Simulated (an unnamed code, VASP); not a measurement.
**Cross-check of Cu2O (Cuprite) between VASP and the unnamed code**

Wanted: the spread between two codes on one cell, functional and k mesh. The structure shown comes from an earlier run, which isn't shown and may have moved the atoms alone.

Method: plane waves, with VASP 6.6.1 beside it; PBEsol, in the unnamed code.

### 1. Starting point

It takes space group Pn-3m (No. 224, cubic). Conventional cell: a = 4.222 Å, b = 4.222 Å, c = 4.222 Å, α = 90.00°, β = 90.00°, γ = 90.00°. Nearest to Cu lie 2 O at 1.83 Å. Nearest to O lie 4 Cu at 1.83 Å. Farther neighbours and most contacts between anions are not listed.

### 2. The unnamed code: elastic constants, PBEsol

The unnamed code runs on its default PAW (the set named soft_2) files.

Elastic constants are differences of stresses under small strains, so they test the stress and the mesh.

Contents of input.yaml:

```yaml
crystal:
  lattice:
    - [4.2223526636, 0.0, 0.0]
    - [0.0, 4.2223526636, 0.0]
    - [0.0, 0.0, 4.2223526636]
  atoms:
    - { symbol: Cu, position: [0.25, 0.25, 0.25] }
    - { symbol: Cu, position: [0.25, 0.75, 0.75] }
    - { symbol: Cu, position: [0.75, 0.75, 0.25] }
    - { symbol: Cu, position: [0.75, 0.25, 0.75] }
    - { symbol: O, position: [0.0, 0.0, 0.0] }
    - { symbol: O, position: [0.5, 0.5, 0.5] }
kpoints:
  mp_grid: { grid: [8, 8, 8] }
hamiltonian:
  xc: pbesol
scf:
  occupations: { method: gaussian, width: 0.02 }
output:
  forces: true
  stress: true
  eigenvalues: true
elastic:
  mode: relaxed_ion
  stencil: two_point
```

Command:

```sh
> dft run input.yaml --threads 4 --pin off --max-ram 16384MiB --backend cpu --events-out ev --progress --plain --runs-dir out
```

Numbers of over 12 decimals in the logs are rounded to 6 here.

Log:

```text
Engine: dft, aarch64-unknown-linux-gnu
Pseudopotentials: kind: paw
Pseudopotential: Cu, paw, valence charge 19, recommended cutoff 420 eV (normal), Cu.paw
Pseudopotential: O, paw, valence charge 6, recommended cutoff 420 eV (normal), O.paw
Functional definition: PBEsol
  exchange = pbesol_x
  correlation = pbesol_c
Crystal: 6 atoms, lattice volume = 75.277 Å³
Basis set: ecut = 420 eV, 1419 PW (Γ), exchange–correlation on 60×60×60 points (8 copies of the dense FFT grid, shifted against one another)
Bands: 53, of which v1, the nominal top of the filled ones, is band 44 counted from 1 (43 counted from 0)
Symmetry: 48 space group operations
Space group: Pn-3m (ITA 224), of the structure as read, at distance tolerance 4.2e-5 Å
k-points: 35 of 512
Non-local potential: Cu, projectors of the file, l = 0: 3, l = 1: 2, l = 2: 3, l = 3: 1
Non-local potential: O, projectors of the file, l = 0: 2, l = 1: 2, l = 2: 1
PAW form: soft (Blöchl's): semilocal exchange-correlation on the pseudo side does not see the compensation charge
PAW frozen core: Cu, regenerated for the run's functional, and the local potential with it (the file was generated under x = pbe(κ = 0.804, μ = 0.219515), c = pbe(β = 0.066725))
PAW frozen core: O, regenerated for the run's functional, and the local potential with it (the file was generated under x = pbe(κ = 0.804, μ = 0.219515), c = pbe(β = 0.066725))
PAW one-centre angular grid: Cu, 590 points (default); XC on 64 Gauss nodes
PAW one-centre angular grid: O, 110 points (default); XC on 64 Gauss nodes
Initial density: superposition of atomic densities (neutral atoms: chi_scale 0, normalization atom), corrected by the library's trained network
Initial wavefunctions: pseudopotential atomic-orbital guess
Functional: x = pbesol(κ = 0.804, μ = 0.123457), c = pbesol(β = 0.046)
SCF iter   1: F=—  HF=-27473.994518 eV  |F-HF|=—  |Δ(HF+E_count)|=         —  Δρ=2.01e-2  dr2=2.01e-1  ethr=1.77e-3  ⟨swp⟩=6.2  Hψ=6412  notcnv=0  defer=2
preconditioner: auto → Resta (q_TF=auto, 2.800 Å⁻¹)  ε∞=11.1  [insulator: Δε(μ)=0.555 eV  Ē_g=10.066 eV  σ=0.020 eV  W_gap=1.00  n_scr=26 (ndim 8)  ℏωp=32.0 eV  f_vac=0.018  D(μ)=0.00/eV (n_scr^D=0)  ε∞_Penn≈11.1]
SCF iter   2: F=—  HF=-27473.961612 eV  |F-HF|=—  |Δ(HF+E_count)|=   3.29e-2  Δρ=9.83e-3  dr2=3.78e-2  ethr=2.28e-4  ⟨swp⟩=2.3  Hψ=3274  notcnv=0  defer=104
SCF iter   3: F=—  HF=-27473.947510 eV  |F-HF|=—  |Δ(HF+E_count)|=   1.41e-2  Δρ=4.13e-3  dr2=8.64e-3  ethr=4.29e-5  ⟨swp⟩=2.6  Hψ=3280  notcnv=0  defer=104
SCF iter   4: F=—  HF=-27473.946119 eV  |F-HF|=—  |Δ(HF+E_count)|=   1.39e-3  Δρ=1.43e-3  dr2=1.34e-3  ethr=9.82e-6  ⟨swp⟩=2.4  Hψ=2404  notcnv=0  defer=104
SCF iter   5: F=—  HF=-27473.945904 eV  |F-HF|=—  |Δ(HF+E_count)|=   2.16e-4  Δρ=3.73e-4  dr2=6.68e-5  ethr=1.52e-6  ⟨swp⟩=2.2  Hψ=2294  notcnv=0  defer=104
SCF iter   6: F=—  HF=-27473.945842 eV  |F-HF|=—  |Δ(HF+E_count)|=   6.19e-5  Δρ=6.95e-5  dr2=3.46e-6  ethr=7.60e-8  ⟨swp⟩=2.1  Hψ=2627  notcnv=0  defer=104
SCF iter   7: F=—  HF=-27473.945841 eV  |F-HF|=—  |Δ(HF+E_count)|=   9.50e-7  Δρ=3.69e-5  dr2=8.43e-7  ethr=3.94e-9  ⟨swp⟩=2.5  Hψ=2837  notcnv=0  defer=104
SCF iter   8: F=—  HF=-27473.945841 eV  |F-HF|=—  |Δ(HF+E_count)|=   4.09e-8  Δρ=4.84e-6  dr2=1.54e-8  ethr=9.58e-10  ⟨swp⟩=1.3  Hψ=1963  notcnv=0  defer=104
SCF iter   9: F=—  HF=-27473.945841 eV  |F-HF|=—  |Δ(HF+E_count)|=   3.86e-9  Δρ=9.71e-7  dr2=4.22e-10  ethr=1.75e-11  ⟨swp⟩=2.3  Hψ=2607  notcnv=0  defer=104
SCF iter  10: F=—  HF=-27473.945841 eV  |F-HF|=—  |Δ(HF+E_count)|=  2.00e-10  Δρ=2.15e-7  dr2=2.88e-11  ethr=4.80e-13 (applied; sched 1.00e-12)  ⟨swp⟩=2.4  Hψ=2974  notcnv=0  defer=104
[...]
SCF 1 converged in 13 iterations: F = -27473.945841 eV  dr2 = 8.99e-14
  greatest PAW one-centre occupation: 1.000 electrons in one spin orbital (limit 2), on the Cu atom at site 3 (counted from 0), in its partial waves of l = 0
Crystal: 6 atoms, lattice volume = 75.127 Å³
Symmetry: 16 space group operations
k-points: 75 of 512
Initial density: handed on by an earlier stage of this run
Initial wavefunctions: those handed on with the density
[...]
SCF 9 converged in 14 iterations: F = -27473.945727 eV  dr2 = 8.07e-15
relax step   2: F+E_penalty+E_count = -27473.94572653 eV  Δ(F+E_penalty+E_count) = -6.639e-5 eV  max|allowed force component| = 2.296e-7 eV/Å  Δτ_max = 0.0020 Å  (14 SCF iters, accepted)
[...]
SCF iter   1: F=—  HF=-27473.945824 eV  |F-HF|=—  |Δ(HF+E_count)|=         —  Δρ=8.83e-7  dr2=2.34e-10  ethr=1.00e-12  ⟨swp⟩=2.1  Hψ=21727  notcnv=0
SCF iter   2: F=—  HF=-27473.945727 eV  |F-HF|=—  |Δ(HF+E_count)|=   9.78e-5  Δρ=7.26e-7  dr2=2.52e-10  ethr=2.66e-13 (applied; sched 1.00e-12)  ⟨swp⟩=3.0  Hψ=11026  notcnv=0
SCF iter   3: F=—  HF=-27473.945727 eV  |F-HF|=—  |Δ(HF+E_count)|=  4.73e-11  Δρ=3.74e-7  dr2=5.24e-11  ethr=2.87e-13 (applied; sched 1.00e-12)  ⟨swp⟩=2.0  Hψ=5986  notcnv=0
SCF iter   4: F=—  HF=-27473.945727 eV  |F-HF|=—  |Δ(HF+E_count)|=    0.00e0  Δρ=2.64e-7  dr2=2.47e-11  ethr=5.96e-14 (applied; sched 1.00e-12)  ⟨swp⟩=1.0  Hψ=5565  notcnv=0
SCF iter   5: F=—  HF=-27473.945727 eV  |F-HF|=—  |Δ(HF+E_count)|=    0.00e0  Δρ=1.83e-7  dr2=1.02e-11  ethr=2.81e-14 (applied; sched 1.00e-12)  ⟨swp⟩=1.0  Hψ=5568  notcnv=0
SCF iter   6: F=—  HF=-27473.945727 eV  |F-HF|=—  |Δ(HF+E_count)|=    0.00e0  Δρ=1.33e-7  dr2=5.38e-12  ethr=1.16e-14 (applied; sched 1.00e-12)  ⟨swp⟩=1.0  Hψ=5565  notcnv=0
SCF iter   7: F=—  HF=-27473.945727 eV  |F-HF|=—  |Δ(HF+E_count)|=  3.64e-12  Δρ=8.03e-8  dr2=1.95e-12  ethr=6.12e-15 (applied; sched 1.00e-12)  ⟨swp⟩=1.4  Hψ=5636  notcnv=0
SCF iter   8: F=—  HF=-27473.945727 eV  |F-HF|=—  |Δ(HF+E_count)|=  3.64e-12  Δρ=5.72e-8  dr2=9.77e-13  ethr=2.22e-15 (applied; sched 1.00e-12)  ⟨swp⟩=1.0  Hψ=5565  notcnv=0
SCF iter   9: F=—  HF=-27473.945727 eV  |F-HF|=—  |Δ(HF+E_count)|=    0.00e0  Δρ=3.28e-8  dr2=3.15e-13  ethr=1.11e-15 (applied; sched 1.00e-12)  ⟨swp⟩=1.8  Hψ=5772  notcnv=0
SCF iter  10: F=-27473.945727 eV  HF=-27473.945727 eV  |F-HF|=7.28e-12  |Δ(HF+E_count)|=  7.28e-12  Δρ=4.78e-9  dr2=1.10e-14  ethr=1.00e-12  ⟨swp⟩=2.1  Hψ=18136  notcnv=0
SCF 10 converged in 10 iterations: F = -27473.945727 eV  dr2 = 1.10e-14
SCF converged after 13 iterations
Free energy (F): -27473.945841 eV
Harris-Foulkes:  -27473.945841 eV  (|F-HF|=1.09e-11)
Internal energy: -27473.945841 eV  (E = F + TS)
E sigma→0 (E₀):  -27473.945841 eV
Fermi energy:    11.578471 eV
--- Per-component energies (eV) ---
  E_band       = -1807.683374
  E_kinetic    = 1545.050499
  E_local      = -19546.506369  (includes V_loc(G=0)·N_el)
  E_nonlocal   = 1682.988246
  E_hartree    = 8520.620957
  E_xc         = -494.751553
  E_vxc        = -639.277219  (∫ρ·V_xc dr)
  E_paw        = -6822.763816  (= ΣΔE_a)
  E_vpaw       = -1891.186193  (= ΣTr[D̂ρ^β])
  E_aug_tail   = 0.005708  (compensation charges beyond the density's cutoff)
  E_ewald      = -12359.484898
  E_core_change = 0.895385  (= ΣΔE_core)
  E_smearing   = -0.000000  (= −TS)
  E_closure    = 0.000000  (closes the sum)
  Σ components = -27473.945841   (vs F -27473.945841, Δ=0.00e0)
--- Forces (eV/Å), atoms counted from 1 ---
  atom   1  Cu     0.00000000    -0.00000000    -0.00000000
  atom   2  Cu     0.00000000    -0.00000000    -0.00000000
  atom   3  Cu     0.00000000    -0.00000000    -0.00000000
  atom   4  Cu     0.00000000    -0.00000000     0.00000000
  atom   5  O      0.00000000     0.00000000     0.00000000
  atom   6  O      0.00000000     0.00000000     0.00000000
  max |Σ_I F_I| component: 2.31e-18 eV/Å
--- Stress (GPa, compression-positive) ---
       -0.001792       0.000000       0.000000
        0.000000      -0.001792       0.000000
        0.000000       0.000000      -0.001792
  P = ⅓ Tr σ = -0.0018 GPa (-0.018 kbar)
--- Band table (eV; the first three rows and the last of 35) ---
  k-point 0: bands = [... 40 lower, 9.6858, 11.2977, 11.2977, 11.2977, 11.8584, 12.3512, 12.3512, 19.3243, ... 5 higher]
  k-point 1: bands = [... 40 lower, 9.6694, 10.6447, 11.2568, 11.2568, 11.9957, 12.6194, 13.0543, 18.9751, ... 5 higher]
  k-point 2: bands = [... 40 lower, 9.6869, 9.8390, 11.1396, 11.1396, 12.3876, 13.3110, 13.8532, 18.2563, ... 5 higher]
  k-point 34: bands = [... 40 lower, 10.2644, 10.7084, 10.7084, 10.7084, 13.6240, 13.6240, 13.6240, 16.2318, ... 5 higher]
--- Elastic constants: 2 strain directions × 2 members + reference (group order 48) ---
  dense FFT box of the reference and of every strained cell: 30×30×30
  strains applied: 11, 23; error gains: componentwise 1.00 (the most a stress slope's error grows in a printed constant), spectral 1.73 (1 for all six strains in a standard setting)
  C = ∂σ_k/∂η_j (tension-positive GPa; Voigt order 11 22 33 23 13 12):
       142.651    125.144    125.144     -0.000     -0.000     -0.000
       125.144    142.651    125.144     -0.000     -0.000     -0.000
       125.144    125.144    142.651     -0.000     -0.000     -0.000
         0.000     -0.000      0.000      4.285      0.000      0.000
        -0.000      0.000     -0.000     -0.000      4.285     -0.000
        -0.000      0.000     -0.000      0.000      0.000      4.285
  reference stress σ⁰ (GPa):      0.002      0.002      0.002     -0.000     -0.000     -0.000
  C* (energy form; C + prestress term) asymmetry max|C*_kj − C*_jk| = 4.263e-14 GPa — a small one proves nothing (zero by symmetry where the batch's group is 432, −43m or m−3m); a large one is finite-difference/SCF noise where every solve meets its electron count
  moduli (Voigt/Reuss/Hill, GPa): K = 130.98/130.98/130.98   G = 6.07/5.38/5.73   E = 16.94   ν = 0.478
  mechanically stable: yes (min eigenvalue of sym C = 4.29 GPa)
  strain η (Voigt 11):  stress-route row diagonal C_11 = 142.65 GPa, energy-path curvature d²(F+E_count+ΔE)/dδ²/Ω₀ = 143.17 GPa
         δ    σ_11 (GPa)             F (eV)   n_scf  n_hpsi   n_pw
    -2.000e-3      -0.2852      -27473.9455702      10   74199   1492   relax 0 steps, max|allowed force component| 6.82e-17 eV/Å
     2.000e-3       0.2854      -27473.9456377       9   71797   1492   relax 0 steps, max|allowed force component| 2.08e-17 eV/Å
  strain η (Voigt 23):  stress-route row diagonal C_44 = 4.29 GPa, energy-path curvature d²(F+E_count+ΔE)/dδ²/Ω₀ = 5.15 GPa
         δ    σ_23 (GPa)             F (eV)   n_scf  n_hpsi   n_pw
    -2.000e-3      -0.0086      -27473.9457265      10   92108   1492   relax 3 steps, max|allowed force component| 7.30e-7 eV/Å
     2.000e-3       0.0086      -27473.9457265      10   92226   1492   relax 2 steps, max|allowed force component| 2.30e-7 eV/Å
```

Elapsed: 71 s, on 4 threads of Arm Neoverse V1, shared host; peak memory 0.66 GiB.

(Part 1 of 2 ends here.)

[Lines on the potential files, build, host, timing and source positions are cut from VASP's logs without a mark.]

[Logs are printed without paths, hosts, clocks, repeated set-up lines and the standing remarks that a program may print on its own settings, such as how far it seeks lower states.]

[Hosts, paths, dates, database ids (printed as entryN), source tags and the programs' standing remarks are cut or masked in the printed files.]

[VASP runs that did not converge can be left out without a line of their own.]
